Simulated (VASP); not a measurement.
# Si11BN16 (a cell with a defect) in VASP: notebook

Aim: see how the results for Si11BN16 (a cell with a defect) move with the level of theory and the settings. Levels: r2SCAN, PBE. Tasks: single point.

All numbers are computed with VASP 6.6.1; they aren't measurements. Logs are shortened: lines on timing, memory, paths and dates and some standing lists are left out, and cuts for length are marked.

## Step 1: The cell of the first run

The cell holds a defect, 28 atoms: a = 7.663 Å, b = 7.663 Å, c = 5.852 Å, α = 90.00°, β = 90.00°, γ = 120.00°.

## Step 2: Single point, r2SCAN

The input, POSCAR:

```
Si11BN16
1.0
    7.6633883346      0.0000000000      0.0000000000
   -3.8316941673      6.6366889768      0.0000000000
    0.0000000000      0.0000000000      5.8522779955
Si N B
11 16 1
Direct
    0.2293811748      0.8335773864      0.3775839616
    0.4086056804      0.2315130054      0.1243171639
    0.8260707110      0.5969899069      0.1265228543
    0.1803381948      0.4032284339      0.3765764988
    0.5908171237      0.7696592659      0.3741644622
    0.7753050356      0.1738045089      0.1259843794
    0.2292226274      0.8334282123      0.8678284644
    0.8156553229      0.5890756018      0.6260809782
    0.1805728057      0.4034489748      0.8665447469
    0.5906908245      0.7698550374      0.8736569443
    0.7621389412      0.1735395934      0.6256892645
    0.3303554406      0.6693036102      0.3695949084
    0.6714654941      0.3333927864      0.1312567739
    0.9653362453      0.6693426844      0.3787975469
    0.2948494253      0.9707900439      0.1225955585
    0.6622860153      0.6952676674      0.1242248848
    0.3409396813      0.2987383152      0.3899085280
    0.0402739070      0.3251369421      0.1217140917
    0.6998813786      0.0302993805      0.3752451702
    0.3303185004      0.6695128571      0.8652404159
    0.6468590613      0.3248726751      0.6281784321
    0.9646926902      0.6683482635      0.8730589933
    0.3030059619      0.9865753669      0.6228958097
    0.6645573719      0.7000437647      0.6242897204
    0.3421752070      0.2992040035      0.8577741731
    0.0281958927      0.3301176514      0.6217619587
    0.7001552545      0.0307607934      0.8764344147
    0.4069735061      0.2263687600      0.6236537554
```

The input, INCAR.step1:

```
SYSTEM = Si11BN16
PREC = Accurate
ENCUT = 580
ISMEAR = -1
SIGMA = 0.01
LREAL = .False.
LASPH = .True.
NELM = 120
NELECT = 126.0
NBANDS = 84
GGA = PE
ALGO = Normal
EDIFF = 1E-5
LWAVE = .True.
LCHARG = .False.
GGA_COMPAT = .False.
```

The input, INCAR.step2:

```
SYSTEM = Si11BN16
PREC = Accurate
ENCUT = 580
EDIFF = 1E-6
ISMEAR = -1
SIGMA = 0.01
LREAL = .False.
LASPH = .True.
NELM = 120
ALGO = Normal
ISIF = 2
LWAVE = .False.
LCHARG = .True.
METAGGA = R2SCAN
LMIXTAU = .True.
LELF = .True.
LVHAR = .True.
NELECT = 126.0
NBANDS = 84
ISTART = 1
GGA_COMPAT = .False.
```

The input, KPOINTS:

```
Automatic mesh
0
Gamma
  1 1 1
  0.25 0.25 0.25
```

Potentials or basis: VASP PAW PBE potentials, release 64 (Si, N, B).

Run with:

```console
$ cat potpaw_PBE.64/Si/POTCAR potpaw_PBE.64/N/POTCAR potpaw_PBE.64/B/POTCAR > POTCAR
$ cp INCAR.step1 INCAR
$ mpirun -np 1 vasp_std > vasp.out
$ cp INCAR.step2 INCAR
$ mpirun -np 1 vasp_std > vasp.out
```

OUTCAR:

```text
SYSTEM = Si11BN16
   PREC = Accurate
   ENCUT = 580
   EDIFF = 1E-6
   ISMEAR = -1
   LREAL = .False.
   LASPH = .True.
   NELM = 120
   ISIF = 2
   METAGGA = R2SCAN
   NELECT = 126.0
   ISTART = 1

 ion  position               nearest neighbor table
   1  0.229  0.834  0.378-  15 1.75  23 1.76  14 1.77  12 1.78   7 2.87   7 2.98   2 3.03   5 3.04
                             3 3.07   8 3.12   4 3.13
   2  0.409  0.232  0.124-  15 1.74  13 1.76  17 1.79  25 1.80   3 3.02   1 3.03   7 3.04   4 3.05
                             6 3.06   9 3.06
   3  0.826  0.597  0.127-  14 1.74  22 1.75  16 1.76  13 1.76   8 2.92   8 2.93   2 3.02   1 3.07
                             6 3.07   5 3.08   7 3.09  10 3.10
   4  0.180  0.403  0.377-  26 1.75  18 1.76  12 1.77  17 1.77   9 2.87   9 2.98   5 2.99   2 3.05
                             6 3.07   1 3.13  11 3.14
   5  0.591  0.770  0.374-  19 1.74  12 1.74  24 1.75  16 1.75  10 2.92  10 2.93   4 2.99   1 3.04
                             6 3.05  11 3.07   8 3.07   3 3.08
   6  0.775  0.174  0.126-  27 1.74  19 1.74  13 1.76  18 1.76  11 2.93  11 2.93   5 3.05   2 3.06
                            10 3.06   3 3.07   4 3.07   9 3.10
   7  0.229  0.833  0.868-  15 1.75  23 1.76  22 1.77  20 1.78   1 2.87   1 2.98   2 3.04  10 3.04
                             3 3.09   8 3.10   9 3.13
   8  0.816  0.589  0.626-  24 1.75  22 1.75  14 1.76  21 1.78   3 2.92   3 2.93  11 3.00  10 3.06
                             5 3.07   7 3.10   1 3.12
   9  0.181  0.403  0.867-  26 1.75  18 1.76  20 1.77  25 1.78   4 2.87   4 2.98  10 2.99   2 3.06
[... 6 lines left out ...]
  13  0.671  0.333  0.131-   3 1.76   2 1.76   6 1.76
  14  0.965  0.669  0.379-   3 1.74   8 1.76   1 1.77
  15  0.295  0.971  0.123-   2 1.74   7 1.75   1 1.75
  16  0.662  0.695  0.124-   5 1.75   3 1.76  10 1.76
  17  0.341  0.299  0.390-  28 1.65   4 1.77   2 1.79
[... 8 lines left out ...]
  26  0.028  0.330  0.622-   9 1.75   4 1.75  11 1.78
  27  0.700  0.031  0.876-  10 1.74   6 1.74  11 1.75
  28  0.407  0.226  0.624-  23 1.60  21 1.60  25 1.65  17 1.65

  LATTYP: Found a hexagonal cell.
 ALAT       =     7.6633883346
 C/A-ratio  =     0.7636671587

  Lattice vectors:

 A1 = (   7.6633883346,   0.0000000000,   0.0000000000)
 A2 = (  -3.8316941673,   6.6366889768,   0.0000000000)
 A3 = (   0.0000000000,   0.0000000000,   5.8522779955)

Analysis of symmetry for initial positions (statically):
=====================================================================
 Subroutine PRICEL returns:
 Original cell was already a primitive cell.

 Routine SETGRP: Setting up the symmetry group for a
 hexagonal supercell.

 Subroutine GETGRP returns: Found  1 space group operations
 (whereof  1 operations were pure point group operations)
 out of a pool of 24 trial point group operations.

The static configuration has the point symmetry C_1 .

Analysis of symmetry for dynamics (positions and initial velocities):
[... 154 lines left out ...]
   PSTRESS=    0.0 pullay stress
   NELECT =     126.0000    total number of electrons
   NUPDOWN=      -1.0000    fix difference up-down
   EMIN   =  10.00;   EMAX   =-10.00  energy-range for DOS
   EFERMI =   0.00;   METHOD = LEGACY
   ISMEAR =    -1;   SIGMA  =   0.01  broadening in eV -4-tet -1-fermi 0-gaus
   EFERMI_NEDOS =   21; number of points for ismear=-14 and -15
   IALGO  =     38    algorithm
   IMIX   =      4    mixing-type and parameters
     AMIX     =   0.40;   BMIX     =  1.00
     AMIX_MAG =   1.60;   BMIX_MAG =  1.00
  volume/ion in A,a.u.               =      10.63        71.74
  Fermi-wavevector in a.u.,A,eV,Ry     =   1.229228  2.322905 20.558438  1.511003
  Thomas-Fermi vector in A             =   2.364124
   LORBIT       =      0    0 simple, 1 ext, 2 COOP (PROOUT), +10 PAW based schemes
   METAGGA = R2SCAN    functional components
   LHFCALC =     F    Hartree Fock is set to
   AEXX    =    0.0000 exact exchange contribution
   IVDW    =     0    specifies the selected vdW correction
   LEPSILON=     F    determine dielectric tensor
   LRPA    =     F    only Hartree local field effects (RPA)
 non-spin polarized calculation
  energy-cutoff  :      580.00
  volume of cell :      297.64
 maximum number of plane-waves:      9440
   NGX = 31   NGY = 31   NGZ = 23

 number of electron     125.9999999 magnetization

 Free energy of the ion-electron system (eV)
  ---------------------------------------------------
  ext. energy  EPLUGINS =         0.00000000
  ---------------------------------------------------
  free energy    TOTEN  =      -288.77817311 eV

  energy without entropy =     -288.77787672  energy(sigma->0) =     -288.77802492

 E-fermi :   5.3689     XC(G=0): -11.1744

 val. band max:        5.3090466783   @ k =   0.5000  -0.2500   0.2500
 cond. band min:       5.4232415549   @ k =  -0.2500   0.5000   0.2500
 fundamental gap:      0.1141948765
 Fermi energy:         5.3689442806

 k-point     1 :       0.2500    0.2500    0.2500
  band No.  band energies     occupation
      1     -12.3971      2.00000
      2     -11.9719      2.00000
      3     -11.7660      2.00000
      4     -11.1741      2.00000
      5     -10.9031      2.00000
      6     -10.8488      2.00000
[... 457 lines left out ...]
     74      12.7085      0.00000
     75      12.8226      0.00000
 [bands above 75 left out]

------------------------ aborting loop because EDIFF is reached ----------------------------------------

  FORCE on cell =-STRESS in cart. coord.  units (eV):
  Direction    XX          YY          ZZ          XY          YZ          ZX
  --------------------------------------------------------------------------------------
  -------------------------------------------------------------------------------------
  Total      -30.7861191    -27.4110730    -32.0939276      1.6893935      0.3927629     -0.0658808
  in kB     -165.7174646   -147.5500537   -172.7572188      9.0937739      2.1141891     -0.3546275
  external PRESSURE =    -162.0082457 kB  Pullay stress =       0.0000000 kB

 VOLUME and BASIS-vectors are now :
 -----------------------------------------------------------------------------
  energy-cutoff  :      580.00
  volume of cell :      297.64
      direct lattice vectors                 reciprocal lattice vectors
     7.663388335  0.000000000  0.000000000     0.130490581  0.075338772  0.000000000
    -3.831694167  6.636688977  0.000000000     0.000000000  0.150677545  0.000000000
     0.000000000  0.000000000  5.852277995     0.000000000  0.000000000  0.170873633

 POSITION                                       TOTAL-FORCE (eV/Angst)
 -----------------------------------------------------------------------------------
     -1.43618      5.53219      2.20973        -0.053790     -0.256695     -0.067373
      2.24422      1.53648      0.72754        -0.127159      0.174126      0.031556
      4.04302      3.96204      0.74045        -0.170465      0.004243     -0.057369
     -0.16305      2.67610      2.20383         0.122398     -0.022805      0.033695
      1.57856      5.10799      2.18971         0.175940     -0.232172      0.043932
      5.27550      1.15349      0.73730         0.129954      0.187016     -0.020594
[... 20 lines left out ...]
      5.24770      0.20415      5.12914        -0.100201      0.192859     -0.045537
      2.25142      1.50234      3.64980        -0.233379      0.197677      0.053142
 -----------------------------------------------------------------------------------
    total drift:                               -0.000324     -0.000329      0.003948

  FREE ENERGIE OF THE ION-ELECTRON SYSTEM (eV)
  ---------------------------------------------------
  free  energy   TOTEN  =      -288.7781731104 eV

  energy  without entropy=     -288.7778767201  energy(sigma->0) =     -288.77802492
```

Wall time 12 min (1 thread of Intel Xeon 8259CL, shared host); peak memory 0.5 GiB.

What came out:

| Item | Value |
| --- | --- |
| Free energy | -288.7782 eV |
| Largest force | 0.443 eV/Å |

Forces in eV/Å, atoms in the order of the input:
```
Si  -0.054 -0.257 -0.067
Si  -0.127  0.174  0.032
Si  -0.170  0.004 -0.057
Si   0.122 -0.023  0.034
Si   0.176 -0.232  0.044
Si   0.130  0.187 -0.021
Si  -0.097 -0.262  0.091
Si  -0.227  0.134 -0.047
Si   0.117 -0.041  0.009
Si   0.211 -0.229 -0.029
Si   0.235  0.140 -0.051
N   -0.116 -0.018  0.217
N    0.150  0.091 -0.226
N    0.076  0.080 -0.049
N    0.084 -0.154  0.041
N   -0.037  0.119 -0.028
N   -0.042 -0.009 -0.243
N   -0.155 -0.082  0.065
N   -0.071  0.211 -0.055
N   -0.092 -0.026  0.204
N    0.308  0.143 -0.169
N    0.114  0.110 -0.005
N    0.111 -0.429  0.011
N   -0.034  0.073 -0.015
N   -0.132 -0.016  0.220
N   -0.146 -0.081  0.088
N   -0.100  0.193 -0.046
B   -0.233  0.198  0.053
```

Levels at points of the mesh, in eV from the Fermi level:
```csv
k point,band 61,band 62,band 63,band 64,band 65,band 66
"(0.25, 0.25, 0.25)",-0.40,-0.21,-0.08,0.16,6.05,6.28
```

Caveat: the cell carries a net charge on a neutralising background, which shifts energy and pressure; the cell is charged against a uniform background, so pressure and absolute levels hang on convention; the PAW data sets were made with another functional, which shifts forces and pressure a little.

[end of part 1 of 3]
